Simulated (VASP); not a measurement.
CdPd:

```
Cd Pd
1.0
     3.02760    0.00000    0.00000
     0.00000    3.02760    0.00000
     0.00000    0.00000    3.63100
Cd Pd
1 1
Direct
  0.00000 0.00000 0.00000
  0.50000 0.50000 0.50000
```

* Program: VASP 6.6.1
* Task: single point
* Functional: PBE
* Potentials or basis: VASP PAW PBE potentials, release 64 (Cd, Pd)
* Cutoff: 520 eV
* k mesh: 9 × 9 × 7
* Occupations: fermi-dirac, width 0.05 eV
* Spin: no spin polarisation

On this cell: pressure 7.0 GPa; largest force under 0.003 eV/Å; band gap on the k mesh none (metal or under the smearing width).

The same run follows on a disturbed copy (atoms moved at random, drawn with an rms of 0.05 Å):

```
Cd Pd
1.0
     3.02760    0.00000    0.00000
     0.00000    3.02760    0.00000
     0.00000    0.00000    3.63100
Cd Pd
1 1
Direct
  0.99706 0.99764 0.00069
  0.49201 0.50367 0.48542
```

Problem. What does the disturbed cell give?

Solution. The energy (extrapolated to zero smearing) moves by +6.5 meV/atom; pressure 7.3 GPa; largest force 0.433 eV/Å; band gap on the k mesh none (metal or under the smearing width).

Forces in eV/Å, atoms in the order of the input:
```
Cd  -0.077  0.092 -0.416
Pd   0.077 -0.092  0.416
```

Stress tensor (GPa, compression positive):
```
 6.91 -0.02  0.10
-0.02  6.91 -0.12
 0.10 -0.12  8.10
```

Of two timed runs behind this (PBE single point; inputs of 2 atoms), the shorter needed 18 s of wall time and the longer 62 s, on one MPI rank of Intel Xeon Platinum 8488C (Sapphire Rapids). Launch command: `mpirun -np 1 vasp_std > vasp.out`. The hosts were shared with other jobs.
